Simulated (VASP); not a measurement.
# MgTl (Cmmm) in VASP: a series of runs, part 2 of 2

VASP 6.6.1.

### Step 4. Single point, PBEsol (strain +0.1312 x Voigt [0, 0, 0, 1, 0, 0])

INCAR reads:

```
SYSTEM = MgTl
PREC = Accurate ; ENCUT = 520
EDIFF = 1E-7 ; ISMEAR = 0
SIGMA = 0.15 ; LREAL = .FALSE.
LASPH = .TRUE. ; NELM = 60
ALGO = Fast ; ISIF = 2
LWAVE = .FALSE. ; LCHARG = .TRUE.
GGA = PS ; LELF = .TRUE.
LVHAR = .TRUE. ; NBANDS = 14
```

KPOINTS reads:

```
Automatic mesh
0
G
  14 14 14
  0 0 0
```

POSCAR reads:

```
MgTl
1.0
    3.6350000000      0.0000000000      0.0000000000
    0.0000000000      3.6350000000      0.2384560000
    0.0000000000      0.2384560000      3.6350000000
Mg Tl
1 1
Direct
    0.0000000000      0.0000000000      0.0000000000
    0.5000000000      0.5000000000      0.5000000000
```

Potentials or basis: VASP PAW PBE potentials, release 64 (Mg, Tl_d).

Started as:

```console
$ cat potpaw_PBE.64/Mg/POTCAR potpaw_PBE.64/Tl_d/POTCAR > POTCAR
$ mpirun -np 1 vasp_std > vasp.out
```

OUTCAR:

```text
SYSTEM = MgTl
   PREC = Accurate
   ENCUT = 520
   EDIFF = 1E-7
   ISMEAR = 0
   LREAL = .FALSE.
   LASPH = .TRUE.
   NELM = 60
   ISIF = 2
   GGA = PS

 ion  position               nearest neighbor table
   1  0.000  0.000  0.000-   2 3.01   2 3.01   2 3.01   2 3.01   2 3.29   2 3.29   2 3.29   2 3.29

   2  0.500  0.500  0.500-   1 3.01   1 3.01   1 3.01   1 3.01   1 3.29   1 3.29   1 3.29   1 3.29

  LATTYP: Found a base centered orthorhombic cell.
 ALAT       =     4.8034385900
 B/A-ratio  =     1.1404109589
 C/A-ratio  =     0.7567495518

  Lattice vectors:

 A1 = (   0.0000000000,  -0.2384560000,  -3.6350000000)
 A2 = (   0.0000000000,   3.6350000000,   0.2384560000)
 A3 = (   3.6350000000,   0.0000000000,   0.0000000000)

Analysis of symmetry for initial positions (statically):
=====================================================================
 Subroutine PRICEL returns:
 Original cell was already a primitive cell.

 Routine SETGRP: Setting up the symmetry group for a
 base centered orthorhombic supercell.

 Subroutine GETGRP returns: Found  8 space group operations
 (whereof  8 operations were pure point group operations)
 out of a pool of  8 trial point group operations.

The static configuration has the point symmetry D_2h.

Analysis of symmetry for dynamics (positions and initial velocities):
=====================================================================
 Subroutine PRICEL returns:
 Original cell was already a primitive cell.

 Routine SETGRP: Setting up the symmetry group for a
 base centered orthorhombic supercell.

 Subroutine GETGRP returns: Found  8 space group operations
 (whereof  8 operations were pure point group operations)
 out of a pool of  8 trial point group operations.

The dynamic configuration has the point symmetry D_2h.

 Subroutine INISYM returns: Found  8 space group operations
 (whereof  8 operations are pure point group operations),
 and found     1 'primitive' translations

----------------------------------------------------------------------------------------

                                     Primitive cell

  volume of cell :      47.8234

  direct lattice vectors                    reciprocal lattice vectors
     3.635000000  0.000000000  0.000000000     0.275103164  0.000000000  0.000000000
     0.000000000  3.635000000  0.238456000     0.000000000  0.276292148 -0.018124765
     0.000000000  0.238456000  3.635000000     0.000000000 -0.018124765  0.276292148

  length of vectors
     3.635000000  3.642812960  3.642812960     0.275103164  0.276886002  0.276886002

  position of ions in fractional coordinates (direct lattice)
     0.000000000  0.000000000  0.000000000
     0.500000000  0.500000000  0.500000000

  ion indices of the primitive-cell ions
   primitive index   ion index
                 1           1
                 2           2

----------------------------------------------------------------------------------------

 KPOINTS: Automatic mesh

Automatic generation of k-mesh.
 Grid dimensions read from file:
 generate k-points for:   14   14   14

[... 43 lines left out ...]
  0.500000  0.142857  0.000000      4.000000
 [... further k-points ...]
   k-points           NKPTS =    456   k-points in BZ     NKDIM =    456   number of bands    NBANDS=     14
   number of dos      NEDOS =    301   number of ions     NIONS =      2
   total plane-waves  NPLWV =  21952
   dimension x,y,z NGX =    28 NGY =   28 NGZ =   28
   dimension x,y,z NGXF=    56 NGYF=   56 NGZF=   56
   ions per type =               1   1
   NGX,Y,Z   is equivalent  to a cutoff of  12.81, 12.78, 12.78 a.u.
   NGXF,Y,Z  is equivalent  to a cutoff of  25.61, 25.56, 25.56 a.u.
 SYSTEM =  MgTl
   PREC   = accura    normal or accurate (medium, high low for compatibility)
   ISTART =      0    job   : 0-new  1-cont  2-samecut
   ICHARG =      2    charge: 1-file 2-atom 10-const
   ISPIN  =      1    spin polarized calculation?
   LNONCOLLINEAR =      F non collinear calculations
   LSORBIT =      F    spin-orbit coupling
   LASPH  =      T    aspherical Exc in radial PAW
   ENCUT  =  520.0 eV  38.22 Ry    6.18 a.u.   6.76  6.77  6.77*2*pi/ulx,y,z
   NELM   =     60;   NELMIN=  2; NELMDL= -5     # of ELM steps
   EDIFF  = 0.1E-06   stopping-criterion for ELM
   LREAL  =      F    real-space projection
   EDIFFG = 0.1E-05   stopping-criterion for IOM
   NSW    =      0    number of steps for IOM
   IBRION =     -1    ionic relax: 0-MD 1-quasi-New 2-CG
   NFREE  =      0    steps in history (QN), initial steepest desc. (CG)
   ISIF   =      2    stress and relaxation
   ISYM   =      2    0-nonsym 1-usesym 2-fastsym
   POTIM  = 0.5000    time-step for ionic-motion
   TEBEG  =    0.0;   TEEND  =   0.0 temperature during run
   PSTRESS=    0.0 pullay stress
   NELECT =      15.0000    total number of electrons
   NUPDOWN=      -1.0000    fix difference up-down
   EMIN   =  10.00;   EMAX   =-10.00  energy-range for DOS
   EFERMI =   0.00;   METHOD = LEGACY
   ISMEAR =     0;   SIGMA  =   0.15  broadening in eV -4-tet -1-fermi 0-gaus
   EFERMI_NEDOS =   21; number of points for ismear=-14 and -15
   IALGO  =     68    algorithm
   IMIX   =      4    mixing-type and parameters
     AMIX     =   0.40;   BMIX     =  1.00
     AMIX_MAG =   1.60;   BMIX_MAG =  1.00
  volume/ion in A,a.u.               =      23.91       161.36
  Fermi-wavevector in a.u.,A,eV,Ry     =   1.112308  2.101958 16.833531  1.237230
  Thomas-Fermi vector in A             =   2.248881
   LORBIT       =      0    0 simple, 1 ext, 2 COOP (PROOUT), +10 PAW based schemes
   GGA     = PS    functional components
   LHFCALC =     F    Hartree Fock is set to
   AEXX    =    0.0000 exact exchange contribution
   IVDW    =     0    specifies the selected vdW correction
   LEPSILON=     F    determine dielectric tensor
   LRPA    =     F    only Hartree local field effects (RPA)
 non-spin polarized calculation
 RMM-DIIS sequential band-by-band and
 Gauss-broadening in eV      SIGMA  =   0.15
  energy-cutoff  :      520.00
  volume of cell :       47.82
 maximum number of plane-waves:      1306
 NGX is ok and might be reduce to    28
   NGX = 13   NGY = 13   NGZ = 13

 number of electron      14.9999994 magnetization

 Free energy of the ion-electron system (eV)
  ---------------------------------------------------
  ext. energy  EPLUGINS =         0.00000000
  ---------------------------------------------------
  free energy    TOTEN  =        -4.50753787 eV

  energy without entropy =       -4.49921684  energy(sigma->0) =       -4.50337736

 E-fermi :   5.4903     XC(G=0):  -9.8557

 val. band max:        5.4732000112   @ k =   0.4286  -0.4286   0.3571
 cond. band min:       5.4985582388   @ k =   0.3571  -0.2857   0.2857
 fundamental gap:      0.0253582275
 Fermi energy:         5.4903062419

 k-point     1 :       0.0000    0.0000    0.0000
  band No.  band energies     occupation
      1      -6.2870      2.00000
      2      -6.2677      2.00000
      3      -5.9819      2.00000
      4      -5.9450      2.00000
      5      -5.8902      2.00000
      6      -4.1364      2.00000
      7       7.6046      0.00000
      8       7.8842      0.00000
      9       8.4831      0.00000
     10       9.0437      0.00000
     11      10.7988      0.00000
     12      10.9067      0.00000
     13      16.6099      0.00000
     14      18.6137      0.00000
[... 377 lines left out ...]
      1      -6.1990      2.00000
      2      -6.1458      2.00000
      3      -6.0292      2.00000
      4      -5.9821      2.00000
      5      -5.9459      2.00000
      6      -1.7165      2.00000
      7       0.8677      2.00000
      8       7.8641      0.00000
      9       9.7629      0.00000
     10      10.6193      0.00000
     11      12.2248      0.00000
     12      13.0345      0.00000
     13      13.1776      0.00000
     14      15.4352      0.00000

 [... further k-points ...]

------------------------ aborting loop because EDIFF is reached ----------------------------------------

  FORCE on cell =-STRESS in cart. coord.  units (eV):
  Direction    XX          YY          ZZ          XY          YZ          ZX
  --------------------------------------------------------------------------------------
  -------------------------------------------------------------------------------------
  Total       -0.0769297     -0.0282118     -0.0282118      0.0000000     -0.4064137      0.0000000
  in kB       -2.5772972     -0.9451506     -0.9451506      0.0000000    -13.6156572      0.0000000
  external PRESSURE =      -1.4891995 kB  Pullay stress =       0.0000000 kB

 VOLUME and BASIS-vectors are now :
 -----------------------------------------------------------------------------
  energy-cutoff  :      520.00
  volume of cell :       47.82
      direct lattice vectors                 reciprocal lattice vectors
     3.635000000  0.000000000  0.000000000     0.275103164  0.000000000  0.000000000
     0.000000000  3.635000000  0.238456000     0.000000000  0.276292148 -0.018124765
     0.000000000  0.238456000  3.635000000     0.000000000 -0.018124765  0.276292148

 POSITION                                       TOTAL-FORCE (eV/Angst)
 -----------------------------------------------------------------------------------
      0.00000      0.00000      0.00000         0.000000      0.000000      0.000000
      1.81750      1.93673      1.93673         0.000000     -0.000000     -0.000000
 -----------------------------------------------------------------------------------
    total drift:                                0.000000      0.000000      0.000000

  FREE ENERGIE OF THE ION-ELECTRON SYSTEM (eV)
  ---------------------------------------------------
  free  energy   TOTEN  =        -4.5075378692 eV

  energy  without entropy=       -4.4992168440  energy(sigma->0) =       -4.50337736
```

It took 8.3 min on 1 thread of Oxide Virtual Turin-like, shared host; peak memory 0.4 GiB.

Results:

```
Free energy            : -4.5075 eV
Pressure               : -0.1 GPa
Band gap on the k mesh : zero (an odd number of electrons rules out a gap without spin polarisation)
```

Caveat: the cell differs from its parent crystal (strain +0.1312 x Voigt [0, 0, 0, 1, 0, 0]); the PAW data sets were made with another functional, which shifts forces and pressure a little; spin-orbit coupling is left out, which moves the levels of the heavy elements.

### Step 5. Single point, PBEsol (strain +0.0937 x Voigt [0, 0, 0, 1, 0, 0])

INCAR reads:

```
SYSTEM = MgTl
PREC = Accurate
ENCUT = 520
EDIFF = 1E-6
ISMEAR = 0
SIGMA = 0.15
LREAL = .False.
LASPH = .True.
NELM = 100
ALGO = Fast
ISIF = 2
LWAVE = .False.
LCHARG = .False.
GGA = PS
NBANDS = 14
```

KPOINTS reads:

```
Automatic mesh
0
Gamma
  14 14 14
  0 0 0
```

POSCAR reads:

```
MgTl
1.0
    3.6350000000      0.0000000000      0.0000000000
    0.0000000000      3.6350000000      0.1702997500
    0.0000000000      0.1702997500      3.6350000000
Mg Tl
1 1
Direct
    0.0000000000      0.0000000000      0.0000000000
    0.5000000000      0.5000000000      0.5000000000
```

Started as:

```console
$ cat potpaw_PBE.64/Mg/POTCAR potpaw_PBE.64/Tl_d/POTCAR > POTCAR
$ mpirun -np 1 vasp_std > vasp.out
```

Wall time 5.3 min (1 thread of Oxide Virtual Turin-like, shared host); peak memory 0.4 GiB.

It converged, with:

```yaml
Free_energy: -4.5200 eV
Pressure: -0.4 GPa
Band_gap_on_the_k_mesh: zero (an odd number of electrons rules out a gap without spin polarisation)
```

Stress tensor (GPa, compression positive):
```
-0.57  0.00  0.00
 0.00 -0.39 -0.88
 0.00 -0.88 -0.39
```

Levels at points of the mesh, in eV from the Fermi level:
| k point | band 4 | band 5 | band 6 | band 7 | band 8 | band 9 | band 10 | band 11 | band 12 | band 13 |
| --- | --- | --- | --- | --- | --- | --- | --- | --- | --- | --- |
| (0.00, 0.00, 0.00) | -11.41 | -11.38 | -9.61 | 2.18 | 2.41 | 2.80 | 3.49 | 5.29 | 5.34 | 11.84 |
| (0.50, 0.00, 0.00) | -11.50 | -11.40 | -7.40 | -4.90 | 4.38 | 5.05 | 6.05 | 6.11 | 7.05 | 7.29 |
| (0.00, 0.50, 0.00) | -11.48 | -11.39 | -7.38 | -4.88 | 4.28 | 4.65 | 5.58 | 6.30 | 7.12 | 7.38 |
| (0.50, 0.50, 0.00) | -11.51 | -11.21 | -5.49 | -2.58 | -2.58 | -0.21 | 6.71 | 7.47 | 9.39 | 9.40 |
| (0.00, 0.50, 0.50) | -11.50 | -11.22 | -5.58 | -2.90 | -2.20 | -0.08 | 6.85 | 8.37 | 8.58 | 9.11 |
| (0.50, 0.50, 0.50) | -11.21 | -11.20 | -3.76 | -0.59 | -0.45 | 0.08 | 1.68 | 2.24 | 2.41 | 2.55 |

Caveat: the cell differs from its parent crystal (strain +0.0937 x Voigt [0, 0, 0, 1, 0, 0]); the PAW data sets were made with another functional, which shifts forces and pressure a little; spin-orbit coupling is left out, which moves the levels of the heavy elements.

### Step 6. Overview

```tsv
cell	further INCAR settings	gap on the mesh (eV)	pressure (GPa)
a = 3.635, b = 3.645, c = 3.645 Å, angles 98.6, 90.0, 90.0°, 2 atoms	ALGO = Fast; EDIFF = 1e-07; NBANDS = 14	none	0.0
a = 3.635, b = 3.641, c = 3.641 Å, angles 83.6, 90.0, 90.0°, 2 atoms	ALGO = Fast; EDIFF = 1e-06; NBANDS = 14	none	-0.3
a = 3.635, b = 3.643, c = 3.643 Å, angles 82.5, 90.0, 90.0°, 2 atoms	ALGO = Fast; EDIFF = 1e-07; NBANDS = 14	none	-0.1
a = 3.635, b = 3.639, c = 3.639 Å, angles 84.6, 90.0, 90.0°, 2 atoms	ALGO = Fast; EDIFF = 1e-06; NBANDS = 14	none	-0.4
```

Alike in all rows: task single point; level PBEsol; potentials or basis VASP PAW PBE potentials, release 64 (Mg, Tl_d); no spin polarisation; k mesh 14 × 14 × 14; cutoff (eV) 520; smearing gaussian 0.15 eV.

Caveats: the PAW data sets were made with another functional, which shifts forces and pressure a little; spin-orbit coupling is left out, which moves the levels of the heavy elements.

Total energies depend on the potentials used, so only differences within one code and one set of settings carry meaning.

The gap in the log of VASP goes by the Fermi energy; the results here count the filled bands.